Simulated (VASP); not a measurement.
# ZrBrN (R-3m) in VASP: notebook

ZrBrN is run at these levels: r2SCAN; tasks: single point, relaxation of cell and atoms.

All numbers are computed with VASP 6.6.1; they aren't measurements. Logs are shortened: lines on timing, memory, paths and dates and some standing lists are left out, and cuts for length are marked.

## 1. The cell of the first run

Symmetry: R-3m, No. 166, trigonal system. Conventional cell: a = 3.653 Å, b = 3.653 Å, c = 30.310 Å, α = 90.00°, β = 90.00°, γ = 120.00°. Within 2.9 Å of Zr (site symmetry 3m) lie 4 N at 2.15 to 2.16 Å and 3 Br at 2.89 Å. Within 3.8 Å of Br (site symmetry 3m) lie 3 Zr at 2.89 Å and 3 N at 3.21 Å and 6 Br at 3.65 Å. Within 2.8 Å of N (site symmetry 3m) lie 4 Zr at 2.15 to 2.16 Å and 3 N at 2.73 Å.

## 2. Single point, r2SCAN

Input file POSCAR:

```
ZrBrN
1.0
    1.8266552284      1.0546198878     10.1033141825
   -1.8266552284      1.0546198878     10.1033141825
    0.0000000000     -2.1092397757     10.1033141825
Zr Br N
2 2 2
Direct
    0.8761314138      0.8761314138      0.8761314138
    0.1238685862      0.1238685862      0.1238685862
    0.6081337598      0.6081337598      0.6081337598
    0.3918662402      0.3918662402      0.3918662402
    0.8048630090      0.8048630090      0.8048630090
    0.1951369910      0.1951369910      0.1951369910
```

Input file INCAR.step1:

```
SYSTEM = ZrBrN
  PREC = Accurate
  ENCUT = 520
  ISMEAR = -1
  SIGMA = 0.02
  LREAL = .False.
  LASPH = .True.
  NELM = 100
  NBANDS = 33
  GGA = PE
  ALGO = Normal
  EDIFF = 1E-4
  LWAVE = .True.
  LCHARG = .False.
```

Input file INCAR.step2:

```
SYSTEM = ZrBrN
  PREC = Accurate
  ENCUT = 520
  EDIFF = 1E-6
  ISMEAR = -1
  SIGMA = 0.02
  LREAL = .False.
  LASPH = .True.
  NELM = 100
  ALGO = Normal
  ISIF = 2
  LWAVE = .False.
  LCHARG = .False.
  METAGGA = R2SCAN
  LMIXTAU = .True.
  NBANDS = 33
  ISTART = 1
```

Input file KPOINTS:

```
regular mesh
0
Gamma
  5 5 5
  0 0 0
```

Potentials or basis: VASP PAW PBE potentials, release 64 (Zr_sv, Br, N).

Started as:

```console
$ cat potpaw_PBE.64/Zr_sv/POTCAR potpaw_PBE.64/Br/POTCAR potpaw_PBE.64/N/POTCAR > POTCAR
$ cp INCAR.step1 INCAR
$ mpirun -np 1 vasp_std > vasp.out
$ cp INCAR.step2 INCAR
$ mpirun -np 1 vasp_std > vasp.out
```

OUTCAR:

```text
SYSTEM = ZrBrN
   PREC = Accurate
   ENCUT = 520
   EDIFF = 1E-6
   ISMEAR = -1
   LREAL = .False.
   LASPH = .True.
   NELM = 100
   ISIF = 2
   METAGGA = R2SCAN
   ISTART = 1

 ion  position               nearest neighbor table
   1  0.876  0.876  0.876-   6 2.15   6 2.15   6 2.15   5 2.16   3 2.89   3 2.89   3 2.89   2 3.34
                             2 3.34   2 3.34
   2  0.124  0.124  0.124-   5 2.15   5 2.15   5 2.15   6 2.16   4 2.89   4 2.89   4 2.89   1 3.34
                             1 3.34   1 3.34
   3  0.608  0.608  0.608-   1 2.89   1 2.89   1 2.89
   4  0.392  0.392  0.392-   2 2.89   2 2.89   2 2.89
   5  0.805  0.805  0.805-   2 2.15   2 2.15   2 2.15   1 2.16
   6  0.195  0.195  0.195-   1 2.15   1 2.15   1 2.15   2 2.16

  LATTYP: Found a trigonal (rhomboedric) cell.
 ALAT       =    10.3211360761
 COS(alpha) =     0.9373547486

  Lattice vectors:

 A1 = (   1.8266552284,   1.0546198878,  10.1033141825)
 A2 = (  -1.8266552284,   1.0546198878,  10.1033141825)
 A3 = (   0.0000000000,  -2.1092397757,  10.1033141825)

Analysis of symmetry for initial positions (statically):
=====================================================================
 Subroutine PRICEL returns:
 Original cell was already a primitive cell.

 Routine SETGRP: Setting up the symmetry group for a
 trigonal (rhombohedral) supercell.

 Subroutine GETGRP returns: Found 12 space group operations
 (whereof 12 operations were pure point group operations)
 out of a pool of 12 trial point group operations.

The static configuration has the point symmetry D_3d.

Analysis of symmetry for dynamics (positions and initial velocities):
=====================================================================
 Subroutine PRICEL returns:
 Original cell was already a primitive cell.

 Routine SETGRP: Setting up the symmetry group for a
 trigonal (rhombohedral) supercell.

 Subroutine GETGRP returns: Found 12 space group operations
 (whereof 12 operations were pure point group operations)
 out of a pool of 12 trial point group operations.

The dynamic configuration has the point symmetry D_3d.

 Subroutine INISYM returns: Found 12 space group operations
 (whereof 12 operations are pure point group operations),
 and found     1 'primitive' translations

----------------------------------------------------------------------------------------

                                     Primitive cell

  volume of cell :     116.7798

  direct lattice vectors                    reciprocal lattice vectors
     1.826655228  1.054619888 10.103314183     0.273724342  0.158034822  0.032992474
    -1.826655228  1.054619888 10.103314183    -0.273724342  0.158034822  0.032992474
     0.000000000 -2.109239776 10.103314183     0.000000000 -0.316069645  0.032992474

  length of vectors
    10.321136076 10.321136076 10.321136076     0.317786916  0.317786916  0.317786916

  position of ions in fractional coordinates (direct lattice)
     0.876131414  0.876131414  0.876131414
     0.123868586  0.123868586  0.123868586
     0.608133760  0.608133760  0.608133760
     0.391866240  0.391866240  0.391866240
     0.804863009  0.804863009  0.804863009
     0.195136991  0.195136991  0.195136991

  ion indices of the primitive-cell ions
   primitive index   ion index
                 1           1
                 2           2
                 3           3
                 4           4
                 5           5
                 6           6

----------------------------------------------------------------------------------------

 KPOINTS: regular mesh

Automatic generation of k-mesh.
 Grid dimensions read from file:
 generate k-points for:    5    5    5

 Generating k-lattice:

  Cartesian coordinates                     Fractional coordinates (reciprocal lattice)
     0.054744868  0.031606964  0.006598495     0.200000000  0.000000000 -0.000000000
    -0.054744868  0.031606964  0.006598495     0.000000000  0.200000000 -0.000000000
     0.000000000 -0.063213929  0.006598495    -0.000000000 -0.000000000  0.200000000

  Length of vectors
     0.063557383  0.063557383  0.063557383

  Shift w.r.t. Gamma in fractional coordinates (k-lattice)
     0.000000000  0.000000000  0.000000000

 Subroutine IBZKPT returns following result:
 ===========================================

 Found     19 irreducible k-points:

 Following reciprocal coordinates:
            Coordinates               Weight
  0.000000  0.000000  0.000000      1.000000
  0.200000  0.000000 -0.000000      6.000000
  0.400000  0.000000  0.000000      6.000000
  0.200000  0.200000 -0.000000      6.000000
  0.400000  0.200000 -0.000000     12.000000
 -0.400000  0.200000  0.000000     12.000000
[... 11 lines left out ...]
  0.400000  0.400000  0.400000      2.000000
 -0.400000  0.400000  0.400000      6.000000
   k-points           NKPTS =     19   k-points in BZ     NKDIM =     19   number of bands    NBANDS=     33
   number of dos      NEDOS =    301   number of ions     NIONS =      6
   total plane-waves  NPLWV = 512000
   dimension x,y,z NGX =    80 NGY =   80 NGZ =   80
   dimension x,y,z NGXF=   160 NGYF=  160 NGZF=  160
   ions per type =               2   2   2
   NGX,Y,Z   is equivalent  to a cutoff of  12.89, 12.89, 12.89 a.u.
   NGXF,Y,Z  is equivalent  to a cutoff of  25.77, 25.77, 25.77 a.u.
 SYSTEM =  ZrBrN
   PREC   = accura    normal or accurate (medium, high low for compatibility)
   ISTART =      1    job   : 0-new  1-cont  2-samecut
   ICHARG =      0    charge: 1-file 2-atom 10-const
   ISPIN  =      1    spin polarized calculation?
   LNONCOLLINEAR =      F non collinear calculations
   LSORBIT =      F    spin-orbit coupling
   LASPH  =      T    aspherical Exc in radial PAW
   ENCUT  =  520.0 eV  38.22 Ry    6.18 a.u.  19.19 19.19 19.19*2*pi/ulx,y,z
   NELM   =    100;   NELMIN=  2; NELMDL=  0     # of ELM steps
   EDIFF  = 0.1E-05   stopping-criterion for ELM
   LREAL  =      F    real-space projection
   EDIFFG = 0.1E-04   stopping-criterion for IOM
   NSW    =      0    number of steps for IOM
   IBRION =     -1    ionic relax: 0-MD 1-quasi-New 2-CG
   NFREE  =      0    steps in history (QN), initial steepest desc. (CG)
   ISIF   =      2    stress and relaxation
   ISYM   =      2    0-nonsym 1-usesym 2-fastsym
   POTIM  = 0.5000    time-step for ionic-motion
   TEBEG  =    0.0;   TEEND  =   0.0 temperature during run
   PSTRESS=    0.0 pullay stress
   NELECT =      48.0000    total number of electrons
   NUPDOWN=      -1.0000    fix difference up-down
   EMIN   =  10.00;   EMAX   =-10.00  energy-range for DOS
   EFERMI =   0.00;   METHOD = LEGACY
   ISMEAR =    -1;   SIGMA  =   0.02  broadening in eV -4-tet -1-fermi 0-gaus
   EFERMI_NEDOS =   21; number of points for ismear=-14 and -15
   IALGO  =     38    algorithm
   IMIX   =      4    mixing-type and parameters
     AMIX     =   0.40;   BMIX     =  1.00
     AMIX_MAG =   1.60;   BMIX_MAG =  1.00
  volume/ion in A,a.u.               =      19.46       131.34
  Fermi-wavevector in a.u.,A,eV,Ry     =   1.217211  2.300196 20.158442  1.481604
  Thomas-Fermi vector in A             =   2.352539
   LORBIT       =      0    0 simple, 1 ext, 2 COOP (PROOUT), +10 PAW based schemes
   METAGGA = R2SCAN    functional components
   LHFCALC =     F    Hartree Fock is set to
   AEXX    =    0.0000 exact exchange contribution
   IVDW    =     0    specifies the selected vdW correction
   LEPSILON=     F    determine dielectric tensor
   LRPA    =     F    only Hartree local field effects (RPA)
 non-spin polarized calculation
  energy-cutoff  :      520.00
  volume of cell :      116.78
 maximum number of plane-waves:      3161
 NGX is ok and might be reduce to    80
   NGX = 39   NGY = 39   NGZ = 39

 number of electron      47.9999998 magnetization

 Free energy of the ion-electron system (eV)
  ---------------------------------------------------
  ext. energy  EPLUGINS =         0.00000000
  ---------------------------------------------------
  free energy    TOTEN  =      -101.89814088 eV

  energy without entropy =     -101.89814088  energy(sigma->0) =     -101.89814088

 E-fermi :   4.7413     XC(G=0): -10.3642

 val. band max:        4.1750451671   @ k =   0.0000   0.0000   0.0000
 cond. band min:       6.3102316843   @ k =  -0.4000   0.2000   0.0000
 fundamental gap:      2.1351865172
 Fermi energy:         4.7412699794

 k-point     1 :       0.0000    0.0000    0.0000
  band No.  band energies     occupation
      1     -45.8895      2.00000
      2     -45.8333      2.00000
      3     -23.5328      2.00000
      4     -23.1470      2.00000
      5     -23.1470      2.00000
      6     -23.0755      2.00000
[... 25 lines left out ...]
     32      12.2528      0.00000
     33      12.2692      0.00000

 k-point     2 :       0.2000    0.0000   -0.0000
  band No.  band energies     occupation
      1     -45.8762      2.00000
      2     -45.8294      2.00000
      3     -23.5229      2.00000
      4     -23.3171      2.00000
      5     -23.1814      2.00000
      6     -23.1564      2.00000
[... 25 lines left out ...]
     32      11.0768      0.00000
     33      11.5475      0.00000

 k-point     3 :       0.4000    0.0000    0.0000
  band No.  band energies     occupation
      1     -45.8512      2.00000
      2     -45.8264      2.00000
      3     -23.5769      2.00000
      4     -23.5433      2.00000
      5     -23.2346      2.00000
      6     -23.2028      2.00000
[... 25 lines left out ...]
     32       9.9957      0.00000
     33      10.3543      0.00000

 k-point     4 :       0.2000    0.2000   -0.0000
  band No.  band energies     occupation
      1     -45.8762      2.00000
      2     -45.8294      2.00000
      3     -23.5229      2.00000
      4     -23.3171      2.00000
      5     -23.1814      2.00000
      6     -23.1564      2.00000
[... 25 lines left out ...]
     32      11.1226      0.00000
     33      11.5389      0.00000

 k-point     5 :       0.4000    0.2000   -0.0000
  band No.  band energies     occupation
      1     -45.8567      2.00000
      2     -45.8263      2.00000
      3     -23.5464      2.00000
      4     -23.4670      2.00000
      5     -23.2793      2.00000
      6     -23.1749      2.00000
[... 424 lines left out ...]
 k-point    17 :      -0.4000   -0.4000    0.2000
  band No.  band energies     occupation
      1     -45.8512      2.00000
      2     -45.8264      2.00000
      3     -23.5769      2.00000
      4     -23.5433      2.00000
      5     -23.2346      2.00000
      6     -23.2028      2.00000
[... 25 lines left out ...]
     32       9.9917      0.00000
     33      10.3270      0.00000

 k-point    18 :       0.4000    0.4000    0.4000
  band No.  band energies     occupation
      1     -45.8895      2.00000
      2     -45.8333      2.00000
      3     -23.5327      2.00000
      4     -23.1470      2.00000
      5     -23.1470      2.00000
      6     -23.0755      2.00000
[... 25 lines left out ...]
     32      11.2121      0.00000
     33      12.2368      0.00000

 k-point    19 :      -0.4000    0.4000    0.4000
  band No.  band energies     occupation
      1     -45.8762      2.00000
      2     -45.8294      2.00000
      3     -23.5229      2.00000
      4     -23.3171      2.00000
      5     -23.1814      2.00000
      6     -23.1564      2.00000
[... 25 lines left out ...]
     32      10.9489      0.00000
     33      11.4656      0.00000

------------------------ aborting loop because EDIFF is reached ----------------------------------------

  FORCE on cell =-STRESS in cart. coord.  units (eV):
  Direction    XX          YY          ZZ          XY          YZ          ZX
  --------------------------------------------------------------------------------------
  -------------------------------------------------------------------------------------
  Total        0.1113526      0.1113526      0.0479271      0.0000000     -0.0000000      0.0000000
  in kB        1.5277185      1.5277185      0.6575435      0.0000000     -0.0000000      0.0000000
  external PRESSURE =       1.2376602 kB  Pullay stress =       0.0000000 kB

 VOLUME and BASIS-vectors are now :
 -----------------------------------------------------------------------------
  energy-cutoff  :      520.00
  volume of cell :      116.78
      direct lattice vectors                 reciprocal lattice vectors
     1.826655228  1.054619888 10.103314183     0.273724342  0.158034822  0.032992474
    -1.826655228  1.054619888 10.103314183    -0.273724342  0.158034822  0.032992474
     0.000000000 -2.109239776 10.103314183     0.000000000 -0.316069645  0.032992474

 POSITION                                       TOTAL-FORCE (eV/Angst)
 -----------------------------------------------------------------------------------
      0.00000     -0.00000     26.55549         0.000000     -0.000000      0.041913
      0.00000     -0.00000      3.75445         0.000000      0.000000     -0.041913
      0.00000     -0.00000     18.43250         0.000000     -0.000000      0.001345
      0.00000     -0.00000     11.87744         0.000000      0.000000     -0.001345
      0.00000     -0.00000     24.39535         0.000000      0.000000     -0.000284
      0.00000     -0.00000      5.91459         0.000000     -0.000000      0.000284
 -----------------------------------------------------------------------------------
    total drift:                               -0.000000     -0.000000     -0.000000

  FREE ENERGIE OF THE ION-ELECTRON SYSTEM (eV)
  ---------------------------------------------------
  free  energy   TOTEN  =      -101.8981408770 eV

  energy  without entropy=     -101.8981408770  energy(sigma->0) =     -101.89814088
```

It took 28 min on 1 thread of Intel Xeon Platinum 8488C (Sapphire Rapids), shared host; peak memory 1.1 GiB.

What came out:

- Free energy: -101.8981 eV
- Pressure: 0.1 GPa
- Largest force: 0.042 eV/Å
- Band gap on the k mesh: 2.14 eV (least direct gap 2.83 eV)

Forces in eV/Å, atoms in the order of the input:
```
Zr   0.000  0.000  0.042
Zr   0.000  0.000 -0.042
Br   0.000  0.000  0.001
Br   0.000  0.000 -0.001
N    0.000  0.000  0.000
N    0.000  0.000  0.000
```

Levels at points of the mesh, in eV from the valence-band top:
```
           k point  band 21  band 22  band 23  band 24  band 25  band 26  band 27  band 28
(0.00, 0.00, 0.00)    -0.83    -0.77    -0.77     0.00     2.93     2.93     3.60     3.99
```

Caveat: the PAW data sets were made with another functional, which shifts forces and pressure a little.

(Continued in part 2 of 2.)
